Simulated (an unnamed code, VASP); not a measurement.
# Cross-check of SnS between VASP and the unnamed code, part 2 of 2

Wanted: the spread between two codes on one cell, functional and k mesh. The cell is taken from a series of runs on this material, whose earlier steps may have relaxed, scaled, displaced or heated it; both programs get it as it stands.

VASP 6.6.1 and the unnamed code.

So far: Set-up; the unnamed code: zone-centre phonons, PBEsol.

### 3. VASP: zone-centre phonons, PBEsol

Level of this step: PBEsol; plane waves and PAW (Sn_d, S) (VASP).

The same cell, functional, mesh and smearing now go to VASP, with its own data sets.

Lines of VASP's logs that name or quote its potential files are left out.

The input, INCAR:

```
SYSTEM = SnS
PREC = Accurate
ENCUT = 500
EDIFF = 1E-08
NELM = 120
ISMEAR = 1
SIGMA = 0.2
LREAL = .FALSE.
ALGO = Normal
GGA = PS
NBANDS = 26
LORBIT = 11
LWAVE = .FALSE.
LCHARG = .FALSE.
ISIF = 2
IBRION = 8
LASPH = .TRUE.
GGA_COMPAT = .FALSE.
KPAR = 2
```

The input, POSCAR:

```
SnS
1.0
    3.8866978856      0.0000000000      0.0000000000
   -1.9433489428      3.3659791058      0.0000000000
    0.0000000000      0.0000000000      7.2867728160
Sn S
2 2
Direct
    0.0000000000      0.0000000000      0.5000000000
    0.0000000000      0.0000000000      0.0000000000
    0.6666666667      0.3333333333      0.2500000000
    0.3333333333      0.6666666667      0.7500000000
```

The input, KPOINTS:

```
Automatic mesh
0
Gamma
12 12 6
0 0 0
```

Potentials, in the order of the species: Sn_d and S (PBE family, release 64).

The run is started by

```bash
$ mpirun -np 2 vasp_std
```

Numbers of over 12 decimals in the logs are rounded to 6 here.

Output:

```text
[banner, memory and clock lines left out]
running    2 mpi-ranks, on    1 nodes
 distrk:  each k-point on    1 cores,    2 groups
 distr:  one band on    1 cores,    1 groups

 POSCAR found type information on POSCAR SnS
 POSCAR found :  2 types and       4 ions
|                                                                             |
|               ----> ADVICE to this user running VASP <----                  |
|                                                                             |
|     You enforced a specific xc type in the INCAR file but a different       |
|     [... a line on the potential file left out ...]
|     I HOPE YOU KNOW WHAT YOU ARE DOING!                                     |
|                                                                             |

 LDA part: xc-table for (Slater+PW92), standard interpolation
 POSCAR, INCAR and KPOINTS ok, starting setup
 FFT: planning ... GRIDC
 FFT: planning ... GRID_SOFT
 FFT: planning ... GRID
 WAVECAR not read
 entering main loop
       N       E                     dE             d eps       ncg     rms          rms(c)
DAV:   1     0.354304828353E+03    0.35430E+03   -0.19160E+04  3996   0.199E+03
DAV:   2     0.298624442749E+02   -0.32444E+03   -0.31784E+03  4040   0.478E+02
DAV:   3    -0.168734087610E+02   -0.46736E+02   -0.45674E+02  4914   0.162E+02
DAV:   4    -0.192051633335E+02   -0.23318E+01   -0.23053E+01  4568   0.366E+01
DAV:   5    -0.192831029928E+02   -0.77940E-01   -0.77815E-01  5740   0.690E+00    0.862E+00
DAV:   6    -0.187141473480E+02    0.56896E+00   -0.15357E+00  5326   0.738E+00    0.552E+00
DAV:   7    -0.187153312470E+02   -0.11839E-02   -0.26056E-01  4596   0.214E+00    0.201E+00
DAV:   8    -0.187119640204E+02    0.33672E-02   -0.30158E-02  5082   0.120E+00    0.218E-01
DAV:   9    -0.187117434010E+02    0.22062E-03   -0.34657E-03  4950   0.360E-01    0.728E-02
DAV:  10    -0.187117964091E+02   -0.53008E-04   -0.31049E-04  4736   0.118E-01    0.365E-02
DAV:  11    -0.187118124899E+02   -0.16081E-04   -0.59581E-05  5584   0.531E-02    0.126E-02
DAV:  12    -0.187118108933E+02    0.15966E-05   -0.10657E-05  5296   0.188E-02    0.446E-03
DAV:  13    -0.187118108942E+02   -0.89403E-09   -0.10124E-06  4416   0.520E-03    0.317E-03
DAV:  14    -0.187118107425E+02    0.15169E-06   -0.12625E-07  4682   0.221E-03    0.992E-04
DAV:  15    -0.187118106988E+02    0.43682E-07   -0.20162E-08  2950   0.759E-04    0.158E-04
DAV:  16    -0.187118106987E+02    0.99135E-10   -0.21093E-09  2146   0.333E-04
   1 F= -.18711811E+02 E0= -.18711767E+02  d E =-.130981E-03
 Linear response reoptimize wavefunctions to high precision
DAV:   1    -0.187118107033E+02   -0.46011E-08   -0.52120E-10  2176   0.193E-04
DAV:   2    -0.187118107034E+02   -0.41837E-10   -0.14309E-10  2122   0.103E-04
 Linear response DOF=           4
 Linear response progress:
  Degree of freedom:   1/  4
       N       E                     dE             d eps       ncg     rms          rms(c)
RMM:   1    -0.211661332637E+00   -0.21166E+00    0.33703E-01 15659   0.919E+00
RMM:   2    -0.216660377778E+00   -0.49990E-02   -0.13214E-02 22323   0.808E-01    0.562E-02
RMM:   3    -0.216538592515E+00    0.12179E-03   -0.11377E-03 23754   0.222E-01    0.264E-02
RMM:   4    -0.216312571870E+00    0.22602E-03   -0.71936E-05 24145   0.615E-02    0.115E-02
RMM:   5    -0.216239429171E+00    0.73143E-04   -0.40714E-06 24332   0.204E-02    0.393E-03
RMM:   6    -0.216235033749E+00    0.43954E-05    0.35033E-07 24968   0.657E-03    0.109E-03
RMM:   7    -0.216242728008E+00   -0.76943E-05    0.13124E-06 26397   0.261E-03    0.538E-04
RMM:   8    -0.216243625163E+00   -0.89715E-06    0.93410E-07 24651   0.102E-03    0.423E-05
RMM:   9    -0.216243475572E+00    0.14959E-06    0.45799E-07 26611   0.486E-04    0.151E-05
RMM:  10    -0.216243580845E+00   -0.10527E-06    0.38114E-07 26522   0.253E-04    0.963E-06
RMM:  11    -0.216243667058E+00   -0.86212E-07    0.20383E-07 26777   0.154E-04    0.304E-06
RMM:  12    -0.216243721748E+00   -0.54690E-07    0.95761E-08 26171   0.107E-04    0.172E-06
RMM:  13    -0.216243773956E+00   -0.52208E-07    0.56431E-08 26456   0.830E-05    0.969E-07
RMM:  14    -0.216243762413E+00    0.11543E-07    0.18326E-08 23262   0.688E-05    0.764E-07
RMM:  15    -0.216243770473E+00   -0.80599E-08    0.77757E-10 18046   0.607E-05    0.759E-07
 first order change of Fermi-energy   0.21053E-04
 force on displaced ion       1 direction 1 :  -0.989   0.000   0.000
 Linear response progress:
  Degree of freedom:   2/  4
       N       E                     dE             d eps       ncg     rms          rms(c)
RMM:   1    -0.228762335939E+00   -0.22876E+00    0.31168E-01  6579   0.883E+00
RMM:   2    -0.233338469280E+00   -0.45761E-02   -0.15284E-02  9251   0.839E-01    0.143E-01
RMM:   3    -0.232956323483E+00    0.38215E-03   -0.15406E-03  9813   0.238E-01    0.103E-01
RMM:   4    -0.232789225250E+00    0.16710E-03   -0.12420E-04  9774   0.711E-02    0.518E-02
RMM:   5    -0.232704231667E+00    0.84994E-04   -0.12117E-04  9876   0.315E-02    0.115E-02
RMM:   6    -0.232728286317E+00   -0.24055E-04   -0.13512E-05 10443   0.104E-02    0.339E-03
RMM:   7    -0.232757862324E+00   -0.29576E-04   -0.67415E-06 10225   0.455E-03    0.113E-03
RMM:   8    -0.232758928173E+00   -0.10658E-05   -0.18512E-05 10235   0.166E-03    0.424E-04
RMM:   9    -0.232760114926E+00   -0.11868E-05   -0.89524E-06 10733   0.660E-04    0.930E-05
RMM:  10    -0.232759839255E+00    0.27567E-06   -0.51809E-06 10615   0.285E-04    0.524E-05
RMM:  11    -0.232759955726E+00   -0.11647E-06   -0.32633E-06 10881   0.143E-04    0.127E-05
RMM:  12    -0.232759871559E+00    0.84167E-07   -0.17354E-06 10776   0.911E-05    0.460E-06
RMM:  13    -0.232759807774E+00    0.63785E-07   -0.93593E-07 11195   0.665E-05    0.164E-06
RMM:  14    -0.232759777987E+00    0.29787E-07   -0.56829E-07 10271   0.562E-05    0.868E-07
RMM:  15    -0.232759747698E+00    0.30289E-07   -0.25056E-07  8868   0.515E-05    0.349E-07
RMM:  16    -0.232759740810E+00    0.68874E-08   -0.18425E-07  6761   0.493E-05    0.172E-07
RMM:  17    -0.232759730157E+00    0.10654E-07   -0.60415E-08  6112   0.485E-05    0.204E-07
RMM:  18    -0.232759731240E+00   -0.10838E-08   -0.63687E-08  5826   0.481E-05    0.931E-08
 first order change of Fermi-energy   0.13371E-04
 force on displaced ion       1 direction 3 :   0.000  -0.000  -5.361
 Linear response progress:
  Degree of freedom:   3/  4
       N       E                     dE             d eps       ncg     rms          rms(c)
RMM:   1    -0.104842693284E+00   -0.10484E+00    0.29445E-02 32445   0.144E+00
RMM:   2    -0.103554534131E+00    0.12882E-02   -0.19262E-03 25239   0.246E-01    0.836E-02
RMM:   3    -0.103884321839E+00   -0.32979E-03   -0.29699E-04 28309   0.760E-02    0.370E-02
RMM:   4    -0.104166000471E+00   -0.28168E-03   -0.63604E-05 28414   0.354E-02    0.935E-03
RMM:   5    -0.104193194682E+00   -0.27194E-04   -0.69077E-06 29584   0.114E-02    0.542E-03
RMM:   6    -0.104179441911E+00    0.13753E-04   -0.35002E-06 29765   0.295E-03    0.270E-03
RMM:   7    -0.104188081220E+00   -0.86393E-05   -0.25574E-06 29256   0.125E-03    0.470E-04
RMM:   8    -0.104186063975E+00    0.20172E-05    0.21995E-06 31375   0.420E-04    0.130E-04
RMM:   9    -0.104185794249E+00    0.26973E-06   -0.12320E-07 30483   0.138E-04    0.189E-05
RMM:  10    -0.104186004845E+00   -0.21060E-06   -0.57326E-08 31703   0.627E-05    0.733E-06
RMM:  11    -0.104185945776E+00    0.59069E-07    0.24670E-07 31718   0.380E-05    0.148E-06
RMM:  12    -0.104185949026E+00   -0.32503E-08   -0.79068E-08 29736   0.282E-05    0.183E-06
 first order change of Fermi-energy  -0.26979E-04
 force on displaced ion       3 direction 1 :  -2.053  -0.000   0.000
 Linear response progress:
  Degree of freedom:   4/  4
       N       E                     dE             d eps       ncg     rms          rms(c)
RMM:   1    -0.125636840751E+00   -0.12564E+00    0.47189E-02 12576   0.147E+00
RMM:   2    -0.123460666893E+00    0.21762E-02   -0.29516E-03  8316   0.337E-01    0.111E-01
RMM:   3    -0.123608719855E+00   -0.14805E-03    0.32699E-05  8620   0.140E-01    0.467E-02
RMM:   4    -0.123775985883E+00   -0.16727E-03    0.28607E-04  9178   0.507E-02    0.162E-02
RMM:   5    -0.123861357705E+00   -0.85372E-04    0.11776E-05  9492   0.222E-02    0.505E-03
RMM:   6    -0.123864973545E+00   -0.36158E-05   -0.87501E-06  8931   0.957E-03    0.240E-03
RMM:   7    -0.123867339455E+00   -0.23659E-05   -0.11027E-05  9613   0.314E-03    0.505E-04
RMM:   8    -0.123868666564E+00   -0.13271E-05   -0.25307E-06  9655   0.110E-03    0.200E-04
RMM:   9    -0.123869210653E+00   -0.54409E-06   -0.14788E-07 10485   0.365E-04    0.497E-05
RMM:  10    -0.123868776007E+00    0.43465E-06    0.70383E-07  9944   0.138E-04    0.258E-05
RMM:  11    -0.123868781664E+00   -0.56579E-08   -0.55725E-07 10566   0.689E-05    0.118E-05
RMM:  12    -0.123868786027E+00   -0.43626E-08   -0.23116E-08 10573   0.422E-05    0.335E-06
 first order change of Fermi-energy   0.34217E-04
 force on displaced ion       3 direction 3 :   0.000   0.000  -2.171
 Linear response finished
```

Parts of OUTCAR (step 3):

```text
ion  position               nearest neighbor table
   1  0.000  0.000  0.500-   3 2.89   4 2.89   3 2.89   4 2.89   3 2.89   4 2.89   2 3.64   2 3.64

  LATTYP: Found a hexagonal cell.
 ALAT       =     3.8866978856
 C/A-ratio  =     1.8747978439

 Subroutine GETGRP returns: Found 24 space group operations
 (whereof 12 operations were pure point group operations)

The static configuration has the point symmetry D_3d.
 The point group associated with its full space group is D_6h.

 Found     76 irreducible k-points:

   k-points           NKPTS =     76   k-points in BZ     NKDIM =     76   number of bands    NBANDS=     26

   dimension x,y,z NGX =    28 NGY =   28 NGZ =   54
   dimension x,y,z NGXF=    56 NGYF=   56 NGZF=  108

   ENCUT  =  500.0 eV  36.75 Ry    6.06 a.u.   7.09  7.09 13.29*2*pi/ulx,y,z

   NELECT =      40.0000    total number of electrons

 k-points in reciprocal lattice and weights: Automatic mesh
   0.00000000  0.00000000  0.00000000       0.001
   0.08333333  0.00000000  0.00000000       0.007
   0.16666667  0.00000000  0.00000000       0.007
   0.25000000  0.00000000  0.00000000       0.007
   0.33333333  0.00000000  0.00000000       0.007
   0.41666667  0.00000000  0.00000000       0.007
   0.50000000  0.00000000  0.00000000       0.003
   0.08333333  0.08333333  0.00000000       0.007
   0.16666667  0.08333333  0.00000000       0.014
[...]
0.33333333  0.25000000  0.50000000       0.014
   0.33333333  0.33333333  0.50000000       0.002

 average (electrostatic) potential at core
       1-100.2628       2-100.2628       3 -85.0680       4 -85.0680

  Total        0.0003269      0.0003269      0.0097291      0.0000000      0.0000000     -0.0000000
  in kB        0.0054936      0.0054936      0.1635143      0.0000000      0.0000000     -0.0000000
  external PRESSURE =       0.0581672 kB  Pullay stress =       0.0000000 kB

  energy-cutoff  :      500.00
  volume of cell :       95.33
      direct lattice vectors                 reciprocal lattice vectors
     3.886697886  0.000000000  0.000000000     0.257287813  0.148545188  0.000000000
    -1.943348943  3.365979106  0.000000000     0.000000000  0.297090377  0.000000000
     0.000000000  0.000000000  7.286772816     0.000000000  0.000000000  0.137234963

 POSITION                                       TOTAL-FORCE (eV/Angst)
 -----------------------------------------------------------------------------------
      0.00000      0.00000      3.64339         0.000000      0.000000      0.000000
      0.00000      0.00000      0.00000         0.000000      0.000000      0.000000
      1.94335      1.12199      1.82169        -0.000000      0.000000     -0.000000
     -0.00000      2.24399      5.46508         0.000000     -0.000000      0.000000
 -----------------------------------------------------------------------------------
    total drift:                               -0.000000      0.000000      0.000000

 Eigenvectors and eigenvalues of the dynamical matrix
 ----------------------------------------------------

   1 f  =    6.246929 THz    39.250612 2PiTHz  208.375121 cm-1    25.835211 meV
             X         Y         Z           dx          dy          dz
      0.000000  0.000000  3.643386     0.000000   -0.000000   -0.000000
      0.000000  0.000000  0.000000     0.000000   -0.000000   -0.000000
      1.943349  1.121993  1.821693     0.000000   -0.000000    0.707107
     -0.000000  2.243986  5.465080    -0.000000    0.000000   -0.707107

   2 f  =    4.855662 THz    30.509023 2PiTHz  161.967444 cm-1    20.081395 meV
             X         Y         Z           dx          dy          dz
      0.000000  0.000000  3.643386     0.000000    0.000000   -0.707107
      0.000000  0.000000  0.000000    -0.000000   -0.000000    0.707107
      1.943349  1.121993  1.821693     0.000000    0.000000   -0.000000
     -0.000000  2.243986  5.465080    -0.000000   -0.000000   -0.000000

   3 f  =    4.835665 THz    30.383382 2PiTHz  161.300436 cm-1    19.998696 meV
             X         Y         Z           dx          dy          dz
      0.000000  0.000000  3.643386    -0.000000    0.000000   -0.000000
      0.000000  0.000000  0.000000    -0.000000    0.000000    0.000000
      1.943349  1.121993  1.821693     0.000001   -0.707107    0.000000
     -0.000000  2.243986  5.465080    -0.000001    0.707107    0.000000

   4 f  =    4.835665 THz    30.383382 2PiTHz  161.300436 cm-1    19.998696 meV
             X         Y         Z           dx          dy          dz
      0.000000  0.000000  3.643386     0.000000    0.000000    0.000000
      0.000000  0.000000  0.000000    -0.000000   -0.000000   -0.000000
      1.943349  1.121993  1.821693     0.707107    0.000001    0.000000
     -0.000000  2.243986  5.465080    -0.707107   -0.000001    0.000000

   5 f  =    3.178280 THz    19.969725 2PiTHz  106.016024 cm-1    13.144306 meV
             X         Y         Z           dx          dy          dz
      0.000000  0.000000  3.643386    -0.000001   -0.328755    0.000000
      0.000000  0.000000  0.000000    -0.000001   -0.328755    0.000000
      1.943349  1.121993  1.821693     0.000002    0.626035    0.000000
     -0.000000  2.243986  5.465080     0.000002    0.626035    0.000000

   6 f  =    3.178280 THz    19.969725 2PiTHz  106.016024 cm-1    13.144306 meV
             X         Y         Z           dx          dy          dz
      0.000000  0.000000  3.643386    -0.328755    0.000001    0.000000
      0.000000  0.000000  0.000000    -0.328755    0.000001   -0.000000
      1.943349  1.121993  1.821693     0.626035   -0.000002    0.000000
     -0.000000  2.243986  5.465080     0.626035   -0.000002   -0.000000

   7 f  =    1.373640 THz     8.630833 2PiTHz   45.819691 cm-1     5.680915 meV
             X         Y         Z           dx          dy          dz
      0.000000  0.000000  3.643386     0.000038   -0.707107    0.000000
      0.000000  0.000000  0.000000    -0.000038    0.707107   -0.000000
      1.943349  1.121993  1.821693    -0.000000   -0.000000   -0.000000
     -0.000000  2.243986  5.465080    -0.000000   -0.000000    0.000000

   8 f  =    1.373640 THz     8.630833 2PiTHz   45.819691 cm-1     5.680915 meV
             X         Y         Z           dx          dy          dz
      0.000000  0.000000  3.643386     0.707107    0.000038    0.000000
      0.000000  0.000000  0.000000    -0.707107   -0.000038   -0.000000
      1.943349  1.121993  1.821693    -0.000000    0.000000    0.000000
     -0.000000  2.243986  5.465080     0.000000    0.000000   -0.000000

   9 f  =    0.035260 THz     0.221544 2PiTHz    1.176142 cm-1     0.145823 meV
             X         Y         Z           dx          dy          dz
      0.000000  0.000000  3.643386    -0.000000    0.000000    0.631589
      0.000000  0.000000  0.000000    -0.000000    0.000000    0.631589
      1.943349  1.121993  1.821693    -0.000000    0.000000    0.317954
     -0.000000  2.243986  5.465080    -0.000000    0.000000    0.317954

  10 f/i=    0.013500 THz     0.084825 2PiTHz    0.450325 cm-1     0.055833 meV
             X         Y         Z           dx          dy          dz
      0.000000  0.000000  3.643386     0.557182    0.285426    0.000000
      0.000000  0.000000  0.000000     0.557182    0.285426    0.000000
      1.943349  1.121993  1.821693     0.292598    0.149888    0.000000
     -0.000000  2.243986  5.465080     0.292598    0.149888    0.000000

  11 f/i=    0.013500 THz     0.084825 2PiTHz    0.450325 cm-1     0.055833 meV
             X         Y         Z           dx          dy          dz
      0.000000  0.000000  3.643386     0.285426   -0.557182    0.000000
      0.000000  0.000000  0.000000     0.285426   -0.557182    0.000000
      1.943349  1.121993  1.821693     0.149888   -0.292598    0.000000
     -0.000000  2.243986  5.465080     0.149888   -0.292598    0.000000

  12 f/i=    2.727140 THz    17.135125 2PiTHz   90.967593 cm-1    11.278539 meV
             X         Y         Z           dx          dy          dz
      0.000000  0.000000  3.643386     0.000000    0.000000    0.317954
      0.000000  0.000000  0.000000     0.000000    0.000000    0.317954
      1.943349  1.121993  1.821693     0.000000    0.000000   -0.631589
     -0.000000  2.243986  5.465080     0.000000    0.000000   -0.631589

 ELASTIC MODULI CONTR FROM IONIC RELAXATION (kBar)
 Direction    XX          YY          ZZ          XY          YZ          ZX
 --------------------------------------------------------------------------------
 XX        -124.6144    124.6144      0.0000      0.0000      0.0000      0.0000
 YY         124.6144   -124.6144      0.0000     -0.0000     -0.0000      0.0000
 ZZ           0.0000      0.0000      0.0000      0.0000      0.0000      0.0000
 XY           0.0000     -0.0000      0.0000   -124.6144      0.0000      0.0000
 YZ           0.0000     -0.0000      0.0000      0.0000     -0.0000      0.0000
 ZX           0.0000      0.0000      0.0000      0.0000      0.0000      0.0000
 --------------------------------------------------------------------------------
```

### 4. Differences

Known differences besides the potentials themselves: the cutoff is 420 eV in the unnamed code and 500 eV in VASP; the unnamed code makes its cores anew for this functional, VASP keeps those of its PBE data sets. Total energies have different zeros and are not compared.

Zone-centre modes by rising frequency (cm⁻¹; imaginary ones negative):

| program | modes |
| --- | --- |
| unnamed code | -93.0, 0.0, 0.0, 0.0, 44.0, 44.0, 104.2, 104.2, 160.6, 160.9, 160.9, 208.2 |
| VASP | -91.0, -0.5, -0.5, 1.2, 45.8, 45.8, 106.0, 106.0, 161.3, 161.3, 162.0, 208.4 |

The two lists differ in the order or number of single and degenerate modes, so they aren't paired one by one; the r.m.s. figure in the results sets the two lists side by side in order.

### 5. Results

```yaml
r_m_s_difference_of_the_optical_zone_centre_modes_each_program_s_sorted_by_frequency_zone_centre_phonons_pbesol: 1.4 cm⁻¹
```

In words: The r.m.s. difference of the optical zone-centre modes, each program's sorted by frequency is 1.4 cm⁻¹ (zone-centre phonons, PBEsol). How closely two codes agree says nothing of how well the functional describes the real material.

[Lines on the potential files, build, host, timing and source positions are cut from VASP's logs without a mark.]

[Logs are printed without paths, hosts, clocks, repeated set-up lines and the standing remarks that a program may print on its own settings, such as how far it seeks lower states.]

[Hosts, paths, dates, database ids (printed as entryN), source tags and the programs' standing remarks are cut or masked in the printed files.]

[VASP runs that did not converge can be left out without a line of their own.]
